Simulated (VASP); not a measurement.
**NbRu: single point with PBE**

The system is NbRu.

```
Nb Ru
1.0
     2.93634    0.00000    0.00000
     0.00000    2.93634    0.00000
     0.00000    0.00000    3.25758
Nb Ru
1 1
Direct
  0.00000 0.00000 0.99112
  0.50000 0.50000 0.50888
```

The cell isn't the ideal one: strained and moved within a subgroup.

* Program: VASP 6.6.1
* Task: single point
* Functional: PBE
* Potentials or basis: VASP PAW PBE potentials, release 64 (Nb_sv, Ru_pv)
* Cutoff: 520 eV
* k mesh: 12 × 12 × 12
* Occupations: gaussian, width 0.1 eV
* Spin: no spin polarisation
* Dipole correction: no
* Further INCAR settings: ALGO = Normal; EDIFF = 1e-06; NBANDS = 20

The pressure is 40.0 GPa. The largest force is 0.386 eV/Å. The band gap on the k mesh is none (metal or under the smearing width).

Forces on the atoms (eV/Å):
```
Nb   0.000  0.000  0.386
Ru   0.000  0.000 -0.386
```

Stress tensor (GPa, compression positive):
```
40.18  0.00  0.00
 0.00 40.18  0.00
 0.00  0.00 39.63
```

Levels at points of the mesh, in eV from the Fermi level:
| k point | band 9 | band 10 | band 11 | band 12 | band 13 | band 14 | band 15 | band 16 | band 17 | band 18 |
| --- | --- | --- | --- | --- | --- | --- | --- | --- | --- | --- |
| (0.00, 0.00, 0.00) | -6.64 | -6.41 | -2.66 | -2.66 | -1.67 | 0.35 | 1.78 | 4.23 | 4.41 | 4.41 |
| (0.50, 0.00, 0.00) | -3.99 | -3.92 | -2.99 | -2.28 | -2.14 | -1.37 | -0.93 | 0.21 | 2.09 | 2.40 |
| (0.50, 0.50, 0.00) | -6.26 | -5.14 | -5.14 | 0.53 | 1.34 | 2.37 | 2.37 | 2.96 | 4.72 | 4.83 |
| (0.00, 0.00, 0.50) | -4.54 | -4.51 | -2.98 | -1.89 | -1.89 | -0.86 | 0.45 | 0.51 | 0.51 | 2.72 |
| (0.50, 0.00, 0.50) | -6.06 | -3.94 | -3.93 | -0.85 | 0.74 | 0.90 | 1.48 | 1.65 | 4.00 | 4.48 |
| (0.50, 0.50, 0.50) | -3.59 | -3.42 | -3.42 | -2.83 | -2.83 | -0.24 | 0.57 | 3.61 | 4.81 | 8.61 |

It took 43 s on 1 thread of AMD EPYC 9R45 96-Core Processor (Zen 5), with other jobs on the host, peak memory 0.2 GiB.

Caveat: so large a pressure means that the cell lies far from this level's equilibrium, or that cutoff or potentials fall short.
